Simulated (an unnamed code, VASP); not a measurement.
## Mo32N (interstitial N in bcc Mo, hop from an octahedral to the next octahedral site) in two plane-wave programs

Wanted: the spread between two codes on one cell, functional and k mesh. The structure shown is the start of the unnamed-code relaxation below; VASP solves that cell, so the two are compared at the walk's first step.

Program: the unnamed code. Level of theory: plane waves, with VASP 6.6.1 beside it; PBE with D3(BJ). Results are calculated unless marked as measured.

## 1. The starting structure

The cell holds 33 atoms: 32 Mo and 1 N. Its edges and angles: a = 8.856 Å, b = 8.856 Å, c = 8.856 Å, α = 60.0°, β = 60.0°, γ = 60.0°. It derives from Mo (Mo (Im-3m)). Nearest the centre at fractional (0.375, 0.375, 0.625): N33 at 0.00 Å, Mo29 at 1.57 Å, Mo7 at 1.57 Å, Mo8 at 2.21 Å, Mo22 at 2.21 Å, Mo14 at 2.21 Å, Mo4 at 2.21 Å, Mo15 at 3.50 Å.

## 2. The unnamed code: relaxation, PBE with D3(BJ)

The unnamed code runs on its default PAW (the set named soft_2) files.

The two programs are compared at the cell with which this relaxation starts, whose forces are those of its first step.

The input, input.yaml:

```yaml
relax:
  f_tol: 0.02
  max_steps: 80
  escape_saddle: false
crystal:
  lattice:
    - [0.0, 6.26207933, 6.26207933]
    - [6.26207933, 0.0, 6.26207933]
    - [6.26207933, 6.26207933, 0.0]
  atoms:
    - { symbol: Mo, position: [0.0, 0.0, 0.0] }
    - { symbol: Mo, position: [0.125, 0.125, 0.125] }
    - { symbol: Mo, position: [0.25, 0.25, 0.25] }
    - { symbol: Mo, position: [0.375, 0.375, 0.375] }
    - { symbol: Mo, position: [0.0, 0.0, 0.5] }
    - { symbol: Mo, position: [0.125, 0.125, 0.625] }
    - { symbol: Mo, position: [0.25, 0.25, 0.75] }
    - { symbol: Mo, position: [0.375, 0.375, 0.875] }
    - { symbol: Mo, position: [0.0, 0.5, 0.0] }
    - { symbol: Mo, position: [0.125, 0.625, 0.125] }
    - { symbol: Mo, position: [0.25, 0.75, 0.25] }
    - { symbol: Mo, position: [0.375, 0.875, 0.375] }
    - { symbol: Mo, position: [0.0, 0.5, 0.5] }
    - { symbol: Mo, position: [0.125, 0.625, 0.625] }
    - { symbol: Mo, position: [0.25, 0.75, 0.75] }
    - { symbol: Mo, position: [0.375, 0.875, 0.875] }
    - { symbol: Mo, position: [0.5, 0.0, 0.0] }
    - { symbol: Mo, position: [0.625, 0.125, 0.125] }
    - { symbol: Mo, position: [0.75, 0.25, 0.25] }
    - { symbol: Mo, position: [0.875, 0.375, 0.375] }
    - { symbol: Mo, position: [0.5, 0.0, 0.5] }
    - { symbol: Mo, position: [0.625, 0.125, 0.625] }
    - { symbol: Mo, position: [0.75, 0.25, 0.75] }
    - { symbol: Mo, position: [0.875, 0.375, 0.875] }
    - { symbol: Mo, position: [0.5, 0.5, 0.0] }
    - { symbol: Mo, position: [0.625, 0.625, 0.125] }
    - { symbol: Mo, position: [0.75, 0.75, 0.25] }
    - { symbol: Mo, position: [0.875, 0.875, 0.375] }
    - { symbol: Mo, position: [0.5, 0.5, 0.5] }
    - { symbol: Mo, position: [0.625, 0.625, 0.625] }
    - { symbol: Mo, position: [0.75, 0.75, 0.75] }
    - { symbol: Mo, position: [0.875, 0.875, 0.875] }
    - { symbol: "N", position: [0.375, 0.375, 0.625] }
basis:
  ecutwfc: 420
  xc_grid: 2
hamiltonian:
  xc: pbe
  dispersion: d3bj
kpoints:
  mp_grid: { grid: [4, 4, 4] }
scf:
  occupations: { method: methfessel_paxton, width: 0.1 }
  max_iter: 120
output:
  forces: true
checkpoint:
  write: "../start.run"
  compress: false
  write_wavefunctions: true
  write_every: 100000
```

Launch:

```
dft run input.yaml --threads 4 --pin off --max-ram 14131MiB --backend cpu --events-out ev --progress --plain --runs-dir out
```

Numbers of over 12 decimals in the logs are rounded to 6 here.

The log of the run:

```text
Engine: dft, aarch64-unknown-linux-gnu
Pseudopotentials: kind: paw
Pseudopotential: Mo, paw, valence charge 14, recommended cutoff 420 eV (normal), Mo.paw
Pseudopotential: N, paw, valence charge 5, recommended cutoff 420 eV (normal), N.paw
Functional definition: PBE
  parameter kappa = 0.804
  parameter beta = 0.066725
  exchange = pbe_x(kappa = kappa, mu = beta*pi^2/3)
  correlation = pbe_c(beta = beta)
Crystal: 33 atoms, lattice volume = 491.118 Å³
Basis set: ecut = 420 eV, 9577 PW (Γ), exchange–correlation on 120×120×120 points (8 copies of the dense FFT grid, shifted against one another)
Bands: 272, of which v1, the nominal top of the filled ones, is band 227 counted from 1 (226 counted from 0)
Symmetry: 16 space group operations
Space group: I4/mmm (ITA 139), of the structure as read, at distance tolerance 7.9e-5 Å
k-points: 13 of 64
Non-local potential: Mo, projectors of the file, l = 0: 3, l = 1: 2, l = 2: 2, l = 3: 1
Non-local potential: N, projectors of the file, l = 0: 2, l = 1: 2, l = 2: 1
PAW form: soft (Blöchl's): semilocal exchange-correlation on the pseudo side does not see the compensation charge
PAW one-centre angular grid: Mo, 590 points (default); XC on 64 Gauss nodes
PAW one-centre angular grid: N, 110 points (default); XC on 64 Gauss nodes
Initial density: superposition of atomic densities (neutral atoms: chi_scale 0, normalization atom), corrected by the library's trained network
Initial wavefunctions: pseudopotential atomic-orbital guess
Functional: x = pbe(κ = 0.804, μ = 0.219515), c = pbe(β = 0.066725)
SCF iter   1: F=—  HF=-158993.152936 eV  |F-HF|=—  |Δ(HF+E_count)|=         —  Δρ=7.60e-3  dr2=6.79e-1  ethr=1.77e-3  ⟨swp⟩=4.6  Hψ=11555  notcnv=0
preconditioner: auto → Kerker (q_TF=auto, 2.692 Å⁻¹)  [metal: Δε(μ)=0.005 eV  Ē_g=4.618 eV  σ=0.100 eV  W_gap=0.04  n_scr=168 (ndim 8)  ℏωp=23.5 eV  f_vac=0.000  D(μ)=27.20/eV (n_scr^D=258)]
SCF iter   2: F=—  HF=-158993.106447 eV  |F-HF|=—  |Δ(HF+E_count)|=   4.65e-2  S|Δr|=    0.00e0  Δρ=3.81e-3  dr2=1.73e-1  ethr=1.50e-4  ⟨swp⟩=1.0  Hψ=4069  notcnv=0  defer=1
SCF iter   3: F=—  HF=-158993.087935 eV  |F-HF|=—  |Δ(HF+E_count)|=   1.85e-2  S|Δr|=    0.00e0  Δρ=5.47e-4  dr2=2.20e-3  ethr=3.83e-5  ⟨swp⟩=2.0  Hψ=4398  notcnv=0  defer=1
SCF iter   4: F=—  HF=-158993.085407 eV  |F-HF|=—  |Δ(HF+E_count)|=   2.53e-3  S|Δr|=    0.00e0  Δρ=1.31e-4  dr2=1.03e-4  ethr=4.86e-7  ⟨swp⟩=2.1  Hψ=5853  notcnv=0  defer=1
SCF iter   5: F=-158993.085386 eV  HF=-158993.085391 eV  |F-HF|=4.65e-6  |Δ(HF+E_count)|=   1.61e-5  S|Δr|=    0.00e0  Δρ=3.28e-5  dr2=6.76e-6  ethr=2.21e-9  ⟨swp⟩=3.0  Hψ=12498  notcnv=0
SCF 1 converged in 5 iterations: F = -158993.085386 eV  dr2 = 6.76e-6
  greatest PAW one-centre occupation: 0.999 electrons in one spin orbital (limit 2), on the Mo atom at site 28 (counted from 0), in its partial waves of l = 0
relax step   1: F+E_penalty+E_count = -158993.08538632 eV  Δ(F+E_penalty+E_count) = +0.000e0 eV  max|allowed force component| = 2.005e1 eV/Å  Δτ_max = 0.0000 Å  (5 SCF iters, dr2 threshold 1.00e-5 eV, accepted)
Initial density: handed on by an earlier stage of this run
Initial wavefunctions: those handed on with the density
iter 1 solved again at ethr=1.67e-3 eV; its pass at ethr=3.10e-3 eV (dr2=7.55e0 eV) is discarded
SCF iter   1: F=—  HF=-158997.925333 eV  |F-HF|=—  |Δ(HF+E_count)|=         —  Δρ=2.63e-2  dr2=7.57e0  ethr=1.67e-3  ⟨swp⟩=1.3  Hψ=15313  notcnv=0  defer=273
preconditioner: auto → Kerker (q_TF=auto, 2.692 Å⁻¹)  [metal: Δε(μ)=0.007 eV  Ē_g=4.550 eV  σ=0.100 eV  W_gap=0.06  n_scr=168 (ndim 8)  ℏωp=23.5 eV  f_vac=0.000  D(μ)=24.94/eV (n_scr^D=258)]
SCF iter   2: F=—  HF=-158997.385642 eV  |F-HF|=—  |Δ(HF+E_count)|=   5.40e-1  S|Δr|=    0.00e0  Δρ=1.28e-2  dr2=1.94e0  ethr=1.67e-3  ⟨swp⟩=2.0  Hψ=4572  notcnv=0  defer=273
SCF iter   3: F=—  HF=-158997.225653 eV  |F-HF|=—  |Δ(HF+E_count)|=   1.60e-1  S|Δr|=    0.00e0  Δρ=2.26e-3  dr2=4.67e-2  ethr=4.28e-4  ⟨swp⟩=2.1  Hψ=5523  notcnv=0  defer=381
SCF iter   4: F=—  HF=-158997.217360 eV  |F-HF|=—  |Δ(HF+E_count)|=   8.29e-3  S|Δr|=    0.00e0  Δρ=5.09e-4  dr2=3.29e-3  ethr=1.03e-5  ⟨swp⟩=2.0  Hψ=4574  notcnv=0  defer=381
SCF iter   5: F=—  HF=-158997.216869 eV  |F-HF|=—  |Δ(HF+E_count)|=   4.90e-4  S|Δr|=    0.00e0  Δρ=1.41e-4  dr2=2.06e-4  ethr=7.26e-7  ⟨swp⟩=2.0  Hψ=4461  notcnv=0  defer=381
SCF iter   6: F=-158997.216832 eV  HF=-158997.216836 eV  |F-HF|=3.24e-6  |Δ(HF+E_count)|=   3.37e-5  S|Δr|=    0.00e0  Δρ=2.94e-5  dr2=5.67e-6  ethr=2.21e-8  ⟨swp⟩=2.9  Hψ=11323  notcnv=0
SCF 2 converged in 6 iterations: F = -158997.216832 eV  dr2 = 5.67e-6
  greatest PAW one-centre occupation: 0.998 electrons in one spin orbital (limit 2), on the Mo atom at site 28 (counted from 0), in its partial waves of l = 0
[...]
k-point 2: bands = [... 223 lower, 21.4151, 21.5574, 21.5774, 21.7123, 21.8318, 21.9428, 21.9460, 21.9619, ... 41 higher]
  k-point 12: bands = [... 223 lower, 21.2594, 21.2594, 21.5033, 21.5033, 21.5596, 21.8528, 21.8902, 22.0147, ... 41 higher]
--- Relaxed structure (6 steps of the walk, 6 accepted, 0 SCFs on fresh bases) ---
  F+E_penalty+E_count = -158998.95719743 eV   max|allowed force component| = 2.161e-3 eV/Å
  atoms:
    - { symbol: Mo, position: [-0.00667546, -0.00667546, 0.00667546] }
    - { symbol: Mo, position: [0.121665, 0.121665, 0.132255] }
    - { symbol: Mo, position: [0.251467, 0.251467, 0.248533] }
    - { symbol: Mo, position: [0.375, 0.375, 0.380917] }
    - { symbol: Mo, position: [-0.00146662, -0.00146662, 0.501467] }
    - { symbol: Mo, position: [0.121665, 0.121665, 0.624416] }
    - { symbol: Mo, position: [0.221270, 0.221270, 0.778730] }
    - { symbol: Mo, position: [0.375, 0.375, 0.869083] }
    - { symbol: Mo, position: [-0.0006875, 0.499050, 0.0006875] }
    - { symbol: Mo, position: [0.128521, 0.621479, 0.125] }
    - { symbol: Mo, position: [0.250950, 0.750687, 0.249313] }
    - { symbol: Mo, position: [0.374416, 0.882255, 0.371665] }
    - { symbol: Mo, position: [-0.0006875, 0.499050, 0.500950] }
    - { symbol: Mo, position: [0.130917, 0.619083, 0.625] }
    - { symbol: Mo, position: [0.250950, 0.750687, 0.749050] }
    - { symbol: Mo, position: [0.375584, 0.867745, 0.878335] }
    - { symbol: Mo, position: [0.499050, -0.0006875, 0.0006875] }
    - { symbol: Mo, position: [0.621479, 0.128521, 0.125] }
    - { symbol: Mo, position: [0.750687, 0.250950, 0.249313] }
    - { symbol: Mo, position: [0.882255, 0.374416, 0.371665] }
    - { symbol: Mo, position: [0.499050, -0.0006875, 0.500950] }
    - { symbol: Mo, position: [0.619083, 0.130917, 0.625] }
    - { symbol: Mo, position: [0.750687, 0.250950, 0.749050] }
    - { symbol: Mo, position: [0.867745, 0.375584, 0.878335] }
    - { symbol: Mo, position: [0.498533, 0.498533, 0.00146662] }
    - { symbol: Mo, position: [0.628335, 0.628335, 0.117745] }
    - { symbol: Mo, position: [0.756675, 0.756675, 0.243325] }
    - { symbol: Mo, position: [0.875, 0.875, 0.378521] }
    - { symbol: Mo, position: [0.528730, 0.528730, 0.471270] }
    - { symbol: Mo, position: [0.628335, 0.628335, 0.625584] }
    - { symbol: Mo, position: [0.751467, 0.751467, 0.748533] }
    - { symbol: Mo, position: [0.875, 0.875, 0.871479] }
    - { symbol: N, position: [0.375, 0.375, 0.625000] }
```

Elapsed: 3.6 min, on 4 threads of Arm Neoverse V1, shared host; peak memory 3.4 GiB.

In the SCF lines HF is the Harris–Foulkes energy and dr2 the Hartree energy of the density residual, in eV; the loop may stop once dr2 is under the threshold and the program's other checks hold. Hψ counts applications of the Hamiltonian.

## 3. VASP: single point, PBE with D3(BJ), start cell

The same cell, functional, mesh and smearing now go to VASP, with its own data sets.

Lines of VASP's logs that name or quote its potential files are left out.

The input, INCAR:

```
SYSTEM = Mo32N
PREC = Accurate
ENCUT = 520
EDIFF = 1E-06
NELM = 120
ISMEAR = 1
SIGMA = 0.1
LREAL = Auto
ALGO = Normal
GGA = PE
IVDW = 12
NBANDS = 264
LASPH = .TRUE.
LORBIT = 11
LWAVE = .FALSE.
LCHARG = .FALSE.
ISIF = 2
GGA_COMPAT = .FALSE.
KPAR = 4
```

The input, POSCAR:

```
Mo32N
1.0
    0.0000000000      6.2620793337      6.2620793337
    6.2620793337      0.0000000000      6.2620793337
    6.2620793337      6.2620793337      0.0000000000
Mo N
32 1
Direct
    0.9999999601      0.9999999601      0.9999999867
    0.1249999667      0.1249999667      0.1250000000
    0.2499999734      0.2499999734      0.2499999734
    0.3749999601      0.3749999601      0.3749999601
    0.9999999468      0.9999999468      0.5000000000
    0.1249999667      0.1249999667      0.6249999601
    0.2499999867      0.2499999867      0.7499999601
    0.3749999601      0.3749999601      0.8750000133
    0.9999999934      0.4999999801      0.9999999534
    0.1249999734      0.6249999468      0.1249999867
    0.2499999401      0.7499999268      0.2500000200
    0.3749999335      0.8749999734      0.3749999933
    0.9999999934      0.4999999801      0.4999999667
    0.1249999335      0.6249999867      0.6249999867
    0.2499999401      0.7499999268      0.7500000067
    0.3749999867      0.8749999468      0.8749999800
    0.4999999801      0.9999999934      0.9999999534
    0.6249999468      0.1249999734      0.1249999867
    0.7499999268      0.2499999401      0.2500000200
    0.8749999734      0.3749999335      0.3749999933
    0.4999999801      0.9999999934      0.4999999667
    0.6249999867      0.1249999335      0.6249999867
    0.7499999268      0.2499999401      0.7500000067
    0.8749999468      0.3749999867      0.8749999800
    0.4999999468      0.4999999468      1.0000000000
    0.6249999534      0.6249999534      0.1249999734
    0.7499999601      0.7499999601      0.2499999867
    0.8749999601      0.8749999601      0.3750000000
    0.4999999335      0.4999999335      0.5000000133
    0.6249999534      0.6249999534      0.6250000133
    0.7499999734      0.7499999734      0.7499999734
    0.8749999601      0.8749999601      0.8749999734
    0.3749999601      0.3749999601      0.6249999867
```

The input, KPOINTS:

```
Automatic mesh
0
Gamma
4 4 4
0 0 0
```

The projector-augmented-wave data sets are Mo_sv and N (PBE family, release 64).

Launch:

```
mpirun -np 4 vasp_std
```

The log of the run:

```text
[banner, memory and clock lines left out]
running    4 mpi-ranks, on    1 nodes
[...]
LDA part: xc-table for (Slater+PW92), standard interpolation
 POSCAR, INCAR and KPOINTS ok, starting setup
[...]
entering main loop
       N       E                     dE             d eps       ncg     rms          rms(c)
DAV:   1     0.624551530585E+04    0.62455E+04   -0.28055E+05  6864   0.183E+03
DAV:   2    -0.486120314681E+02   -0.62941E+04   -0.61495E+04  7168   0.591E+02
DAV:   3    -0.362354544684E+03   -0.31374E+03   -0.30203E+03  9104   0.118E+02
DAV:   4    -0.374121625703E+03   -0.11767E+02   -0.11466E+02  8200   0.168E+01
[...]
DAV:  16    -0.350872823533E+03    0.58741E-05   -0.66605E-05  8856   0.249E-02    0.174E-02
DAV:  17    -0.350872820426E+03    0.31073E-05   -0.17303E-05  7800   0.149E-02    0.812E-03
DAV:  18    -0.350872820874E+03   -0.44774E-06   -0.21200E-06  5032   0.471E-03
   1 F= -.37461597E+03 E0= -.37461552E+03  d E =-.135415E-02
```

From OUTCAR (step 3):

```text
 Edisp (eV)  -23.74315

  Total      12.02783    12.02783    72.68048     0.00000     0.00000     0.00000
  in kB      39.23848    39.23848   237.10606     0.00000     0.00000     0.00000
  external pressure =      105.19 kB  Pullay stress =        0.00 kB

 POSITION                                       TOTAL-FORCE (eV/Angst)
 -----------------------------------------------------------------------------------
     12.52416     12.52416     12.52416         0.000000      0.000000     -0.034910
      1.56552      1.56552      1.56552         0.327471      0.327471     -0.167657
      3.13104      3.13104      3.13104         0.000000      0.000000      0.123127
      4.69656      4.69656      4.69656        -1.551239     -1.551239     -0.000000
      9.39312      9.39312     12.52416         0.000000      0.000000     -0.123127
      4.69656      4.69656      1.56552        -0.327471     -0.327471     -0.167657
      6.26208      6.26208      3.13104         0.000000      0.000000    -20.213634
      7.82760      7.82760      4.69656         1.551239      1.551239     -0.000000
      9.39312     12.52416      9.39312        -0.060210      0.000000     -0.183593
      4.69656      1.56552      4.69656        -0.148276      0.148276     -0.000000
      6.26208      3.13104      6.26208         0.000000      0.060210      0.183593
      7.82760      4.69656      7.82760         0.327471     -0.327471      0.167657
      6.26208      9.39312      9.39312         0.000000      0.060210     -0.183593
      7.82760      4.69656      4.69656         1.551239     -1.551239     -0.000000
[...]
-----------------------------------------------------------------------------------
    total drift:                                0.009171      0.009171      0.000391

  FREE ENERGIE OF THE ION-ELECTRON SYSTEM (eV)
  ---------------------------------------------------
  free  energy   TOTEN  =      -374.6159721703 eV

  energy  without entropy=     -374.6146180226  energy(sigma->0) =     -374.61552079

[... 2 further parts left out ...]
[key lines of the parts left out:]
E-fermi :  13.0529
```

The run ends at a pressure of 10.52 GPa, with forces up to 20 eV/Å.

## 4. Differences

Known differences besides the potentials themselves: the cutoff is 420 eV in the unnamed code and 520 eV in VASP (PREC = Accurate, projectors in real space). Total energies have different zeros and are not compared.

Forces on 7 of the 33 atoms, those with the largest forces and the largest differences (eV/Å; atoms numbered as in POSCAR):

```csv
atom,"unnamed code x, y, z","VASP x, y, z"
Mo4,"-1.529, -1.529, 0.000","-1.551, -1.551, 0.000"
Mo6,"-0.329, -0.329, -0.167","-0.327, -0.327, -0.168"
Mo7,"0.000, 0.000, -20.047","0.000, 0.000, -20.214"
Mo8,"1.529, 1.529, 0.000","1.551, 1.551, 0.000"
Mo14,"1.529, -1.529, 0.000","1.551, -1.551, 0.000"
Mo22,"-1.529, 1.529, 0.000","-1.551, 1.551, 0.000"
Mo29,"0.000, 0.000, 20.047","0.000, 0.000, 20.214"
```

The forces differ by 24 meV/Å r.m.s., which is 0.8 % of the r.m.s. force of 2.911 eV/Å (both taken over all components).

## 5. Results

* r.m.s. force difference (single point, PBE with D3(BJ), start cell): 0.84 % of the r.m.s. force

**Reading.** The r.m.s. force difference is 0.84 % of the r.m.s. force (single point, PBE with D3(BJ), start cell), within the 3 % picked in this series as the mark of a large difference. VASP runs on this material, other cells and data sets included, that failed, so that no pair exists: single point, PBE (timeout). How closely two codes agree says nothing of how well the functional describes the real material.

[Lines on the potential files, build, host, timing and source positions are cut from VASP's logs without a mark.]

[Logs are printed without paths, hosts, clocks, repeated set-up lines and the standing remarks that a program may print on its own settings, such as how far it seeks lower states.]

[Hosts, paths, dates, database ids (printed as entryN), source tags and the programs' standing remarks are cut or masked in the printed files.]

[VASP runs that did not converge can be left out without a line of their own.]
